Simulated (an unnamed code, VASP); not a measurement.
**One calculation of Na2Te, two programs**

```
CELL_PARAMETERS angstrom
0.00000 3.57695 3.57695
3.57695 0.00000 3.57695
3.57695 3.57695 0.00000
ATOMIC_POSITIONS crystal
Na 0.25000 0.25000 0.25000
Na 0.75000 0.75000 0.75000
Te 0.00000 0.00000 0.00000
```

Alike in both runs: task single point; functional PBEsol; k mesh 6 × 6 × 6; occupations gaussian, width 0.02 eV; no spin polarisation.

|  | VASP | unnamed code |
| --- | --- | --- |
| version | VASP 6.6.1 | unnamed code |
| potentials or method | VASP PAW PBE potentials, release 64 (Na_pv, Te) | scalar-relativistic, plane waves, PAW |
| plane-wave cutoff (eV) | 520 | 420 |
| valence electrons in the cell | 20 | 34 |

|  | VASP | unnamed code | unnamed code less VASP |
| --- | --- | --- | --- |
| gap on the k mesh at the Fermi level (eV) | 2.12 | 2.12 | +0.004 |
| least direct gap on the mesh (eV) | 2.12 | 2.12 | +0.004 |
| pressure (GPa) | 0.9 | 0.9 | -0.07 |

The two sets of potentials don't hold the same shells in valence.

Caveats: the PAW data sets were made with another functional, which shifts forces and pressure a little (VASP); spin-orbit coupling is left out, which moves the levels of the heavy elements.

Cost of the runs:

|  | VASP | unnamed code |
| --- | --- | --- |
| wall time | not given | 3.2 s |
| run on | 1 core | 1 thread |
| processor | Intel Xeon Platinum 8559C (Emerald Rapids) | not recorded |
| launch command | `mpirun -np 1 vasp_std > vasp.out` | `dft run input.yaml --threads 1 --pin off --max-ram 1331MiB --backend cpu --events-out ev --progress --plain --runs-dir out` |

Each time is that of a single run on a host shared with other jobs, which can slow it. A run may also have computed things that aren't shown. The unnamed code was a development build.
